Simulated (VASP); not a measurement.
# Si (Ia-3) in VASP: notebook

Runs on Si. Level: RPBE. Tasks: single point, relaxation of cell and atoms.

All numbers are computed with VASP 6.6.1; they aren't measurements. Logs are shortened: lines on timing, memory, paths and dates and some standing lists are left out, and cuts for length are marked.

**1. The structure**

It takes space group Ia-3 (No. 206, cubic). Conventional cell: a = 6.697 Å, b = 6.697 Å, c = 6.697 Å, α = 90.00°, β = 90.00°, γ = 90.00°. Si (site symmetry 3) is surrounded by 4 Si at 2.35 to 2.41 Å.

This isn't the form of Si at room conditions, which is diamond.

**2. Single point, RPBE**

INCAR reads:

```
SYSTEM = Si
PREC = Accurate ; ENCUT = 520
EDIFF = 1E-7 ; ISMEAR = -1
SIGMA = 0.05 ; LREAL = .False.
LASPH = .True. ; NELM = 60
ALGO = Normal ; ISIF = 2
LWAVE = .False. ; LCHARG = .True.
GGA = RP ; LELF = .True.
LVHAR = .True. ; NBANDS = 26
```

KPOINTS reads:

```
Automatic mesh
0
Gamma
  4 4 4
  0 0 0
```

POSCAR reads:

```
Si
1.0
   -3.3483943984      3.3483943984      3.3483943984
    3.3483943984     -3.3483943984      3.3483943984
    3.3483943984      3.3483943984     -3.3483943984
Si
8
Direct
    0.2024413741      0.2024413741      0.2024413741
    0.5000000000      0.0000000000      0.2975586259
    0.2975586259      0.5000000000      1.0000000000
    1.0000000000      0.2975586259      0.5000000000
    0.7975586259      0.7975586259      0.7975586259
    0.5000000000      1.0000000000      0.7024413741
    0.7024413741      0.5000000000      0.0000000000
    0.0000000000      0.7024413741      0.5000000000
```

Potentials or basis: VASP PAW PBE potentials, release 64 (Si).

Launch:

```bash
$ cat potpaw_PBE.64/Si/POTCAR > POTCAR
$ mpirun -np 1 vasp_std > vasp.out
```

OUTCAR:

```text
SYSTEM = Si
   PREC = Accurate
   ENCUT = 520
   EDIFF = 1E-7
   ISMEAR = -1
   LREAL = .False.
   LASPH = .True.
   NELM = 60
   ISIF = 2
   GGA = RP

 ion  position               nearest neighbor table
   1  0.202  0.202  0.202-   5 2.35   3 2.41   4 2.41   2 2.41
   2  0.500  0.000  0.298-   6 2.35   4 2.41   1 2.41   3 2.41
   3  0.298  0.500  0.000-   7 2.35   2 2.41   1 2.41   4 2.41
   4  0.000  0.298  0.500-   8 2.35   3 2.41   1 2.41   2 2.41
   5  0.798  0.798  0.798-   1 2.35   6 2.41   7 2.41   8 2.41
   6  0.500  0.000  0.702-   2 2.35   5 2.41   7 2.41   8 2.41
   7  0.702  0.500  0.000-   3 2.35   5 2.41   8 2.41   6 2.41
   8  0.000  0.702  0.500-   4 2.35   5 2.41   6 2.41   7 2.41

  LATTYP: Found a body centered cubic cell.
 ALAT       =     6.6967887968

  Lattice vectors:

 A1 = (  -3.3483943984,   3.3483943984,   3.3483943984)
 A2 = (   3.3483943984,  -3.3483943984,   3.3483943984)
 A3 = (   3.3483943984,   3.3483943984,  -3.3483943984)

Analysis of symmetry for initial positions (statically):
=====================================================================
 Subroutine PRICEL returns:
 Original cell was already a primitive cell.

 Routine SETGRP: Setting up the symmetry group for a
 body centered cubic supercell.

 Subroutine GETGRP returns: Found 24 space group operations
 (whereof  6 operations were pure point group operations)
 out of a pool of 48 trial point group operations.

The static configuration has the point symmetry S_6 .
 The point group associated with its full space group is T_h .

Analysis of symmetry for dynamics (positions and initial velocities):
=====================================================================
 Subroutine PRICEL returns:
 Original cell was already a primitive cell.

 Routine SETGRP: Setting up the symmetry group for a
 body centered cubic supercell.

 Subroutine GETGRP returns: Found 24 space group operations
 (whereof  6 operations were pure point group operations)
 out of a pool of 48 trial point group operations.

The dynamic configuration has the point symmetry S_6 .
 The point group associated with its full space group is T_h .

 Subroutine INISYM returns: Found 24 space group operations
 (whereof  6 operations are pure point group operations),
 and found     1 'primitive' translations

----------------------------------------------------------------------------------------
[... 93 lines left out ...]
   NFREE  =      0    steps in history (QN), initial steepest desc. (CG)
   ISIF   =      2    stress and relaxation
   ISYM   =      2    0-nonsym 1-usesym 2-fastsym
   POTIM  = 0.5000    time-step for ionic-motion
   TEBEG  =    0.0;   TEEND  =   0.0 temperature during run
   PSTRESS=    0.0 pullay stress
   NELECT =      32.0000    total number of electrons
   NUPDOWN=      -1.0000    fix difference up-down
   EMIN   =  10.00;   EMAX   =-10.00  energy-range for DOS
   EFERMI =   0.00;   METHOD = LEGACY
   ISMEAR =    -1;   SIGMA  =   0.05  broadening in eV -4-tet -1-fermi 0-gaus
   EFERMI_NEDOS =   21; number of points for ismear=-14 and -15
   IALGO  =     38    algorithm
   IMIX   =      4    mixing-type and parameters
     AMIX     =   0.40;   BMIX     =  1.00
     AMIX_MAG =   1.60;   BMIX_MAG =  1.00
  volume/ion in A,a.u.               =      18.77       126.67
  Fermi-wavevector in a.u.,A,eV,Ry     =   0.977841  1.847851 13.009522  0.956173
  Thomas-Fermi vector in A             =   2.108570
   LORBIT       =      0    0 simple, 1 ext, 2 COOP (PROOUT), +10 PAW based schemes
   GGA     = RP    functional components
   LHFCALC =     F    Hartree Fock is set to
   AEXX    =    0.0000 exact exchange contribution
   IVDW    =     0    specifies the selected vdW correction
   LEPSILON=     F    determine dielectric tensor
   LRPA    =     F    only Hartree local field effects (RPA)
 non-spin polarized calculation
  energy-cutoff  :      520.00
  volume of cell :      150.17
 maximum number of plane-waves:      4124
 NGX is ok and might be reduce to    48
   NGX = 21   NGY = 21   NGZ = 21

 number of electron      32.0000000 magnetization

 Free energy of the ion-electron system (eV)
  ---------------------------------------------------
  ext. energy  EPLUGINS =         0.00000000
  ---------------------------------------------------
  free energy    TOTEN  =       -39.89057622 eV

  energy without entropy =      -39.88302434  energy(sigma->0) =      -39.88680028

 E-fermi :   7.0226     XC(G=0):  -9.8118

 val. band max:        6.3956737833   @ k =   0.5000   0.5000   0.2500
 cond. band min:       7.0341709915   @ k =   0.5000   0.5000   0.5000
 fundamental gap:      0.6384972081
 Fermi energy:         7.0225591748

 k-point     1 :       0.0000    0.0000    0.0000
  band No.  band energies     occupation
      1      -5.5932      2.00000
      2      -1.3648      2.00000
      3      -1.0147      2.00000
      4      -1.0147      2.00000
      5      -1.0147      2.00000
      6       0.5438      2.00000
[... 221 lines left out ...]
     25      10.5887      0.00000
     26      10.5887      0.00000

------------------------ aborting loop because EDIFF is reached ----------------------------------------

  FORCE on cell =-STRESS in cart. coord.  units (eV):
  Direction    XX          YY          ZZ          XY          YZ          ZX
  --------------------------------------------------------------------------------------
  -------------------------------------------------------------------------------------
  Total       -0.2347479     -0.2347479     -0.2347479      0.0000000      0.0000000      0.0000000
  in kB       -2.5046239     -2.5046239     -2.5046239      0.0000000      0.0000000      0.0000000
  external PRESSURE =      -2.5046239 kB  Pullay stress =       0.0000000 kB

 VOLUME and BASIS-vectors are now :
 -----------------------------------------------------------------------------
  energy-cutoff  :      520.00
  volume of cell :      150.17
      direct lattice vectors                 reciprocal lattice vectors
    -3.348394398  3.348394398  3.348394398     0.000000000  0.149325301  0.149325301
     3.348394398 -3.348394398  3.348394398     0.149325301  0.000000000  0.149325301
     3.348394398  3.348394398 -3.348394398     0.149325301  0.149325301  0.000000000

 POSITION                                       TOTAL-FORCE (eV/Angst)
 -----------------------------------------------------------------------------------
      0.67785      0.67785      0.67785        -0.004093     -0.004093     -0.004093
     -0.67785      2.67054      0.67785         0.004093      0.004093     -0.004093
      0.67785     -0.67785      2.67054        -0.004093      0.004093      0.004093
      2.67054      0.67785     -0.67785         0.004093     -0.004093      0.004093
      2.67054      2.67054      2.67054         0.004093      0.004093      0.004093
      0.67785      4.02625     -0.67785        -0.004093     -0.004093      0.004093
     -0.67785      0.67785      4.02625         0.004093     -0.004093     -0.004093
      4.02625     -0.67785      0.67785        -0.004093      0.004093     -0.004093
 -----------------------------------------------------------------------------------
    total drift:                               -0.000000      0.000000     -0.000000

  FREE ENERGIE OF THE ION-ELECTRON SYSTEM (eV)
  ---------------------------------------------------
  free  energy   TOTEN  =       -39.8905762180 eV

  energy  without entropy=      -39.8830243416  energy(sigma->0) =      -39.88680028
```

OSZICAR:

```text
N       E                     dE             d eps       ncg     rms          rms(c)
DAV:   1     0.616209515105E+02    0.61621E+02   -0.12023E+04   416   0.102E+03
DAV:   2    -0.354758992597E+02   -0.97097E+02   -0.88825E+02   506   0.143E+02
DAV:   3    -0.403283157160E+02   -0.48524E+01   -0.47523E+01   562   0.289E+01
DAV:   4    -0.403964026847E+02   -0.68087E-01   -0.67934E-01   524   0.417E+00
DAV:   5    -0.403975332138E+02   -0.11305E-02   -0.11297E-02   536   0.533E-01    0.108E+01
DAV:   6    -0.400058392992E+02    0.39169E+00   -0.29017E-01   530   0.233E+00    0.643E+00
DAV:   7    -0.398943770429E+02    0.11146E+00   -0.44118E-01   522   0.284E+00    0.572E-01
DAV:   8    -0.398903952464E+02    0.39818E-02   -0.77997E-02   490   0.132E+00    0.411E-01
DAV:   9    -0.398909970372E+02   -0.60179E-03   -0.38322E-03   512   0.351E-01    0.261E-01
DAV:  10    -0.398906356593E+02    0.36138E-03   -0.72400E-04   500   0.141E-01    0.842E-02
DAV:  11    -0.398905774167E+02    0.58243E-04   -0.45104E-04   510   0.902E-02    0.349E-02
DAV:  12    -0.398905788187E+02   -0.14020E-05   -0.56390E-05   476   0.353E-02    0.287E-02
DAV:  13    -0.398905767760E+02    0.20427E-05   -0.27763E-06   516   0.887E-03    0.534E-03
DAV:  14    -0.398905760923E+02    0.68369E-06   -0.19347E-06   514   0.601E-03    0.182E-03
DAV:  15    -0.398905762128E+02   -0.12042E-06   -0.63329E-07   500   0.344E-03    0.137E-03
DAV:  16    -0.398905762180E+02   -0.52519E-08   -0.17424E-08   242   0.652E-04
   1 F= -.39890576E+02 E0= -.39886800E+02  d E =-.755188E-02
```

stdout:

```text
POSCAR found type information on POSCAR Si
 POSCAR found :  1 types and       8 ions
 scaLAPACK will be used
 -----------------------------------------------------------------------------
|                                                                             |
|                                                                             |
|     You enforced a specific xc type in the INCAR file but a different       |
|     I HOPE YOU KNOW WHAT YOU ARE DOING!                                     |
|                                                                             |
 -----------------------------------------------------------------------------

 LDA part: xc-table for (Slater+PW92), standard interpolation
 POSCAR, INCAR and KPOINTS ok, starting setup
 FFT: planning ... GRIDC
 FFT: planning ... GRID_SOFT
 FFT: planning ... GRID
 WAVECAR not read
 entering main loop
```

Wall time 33 s (1 thread of Intel Xeon Platinum 8488C (Sapphire Rapids), shared host); peak memory 0.3 GiB.

What came out:

```yaml
Free_energy: -39.8906 eV
Pressure: -0.3 GPa
Largest_force: 0.007 eV/Å
Band_gap_on_the_k_mesh: none (metal or under the smearing width)
```

Forces on the atoms (eV/Å):
```
Si  -0.004 -0.004 -0.004
Si   0.004  0.004 -0.004
Si  -0.004  0.004  0.004
Si   0.004 -0.004  0.004
Si   0.004  0.004  0.004
Si  -0.004 -0.004  0.004
Si   0.004 -0.004 -0.004
Si  -0.004  0.004 -0.004
```

Caveat: the PAW data sets were made with another functional, which shifts forces and pressure a little.

[end of part 1 of 2]
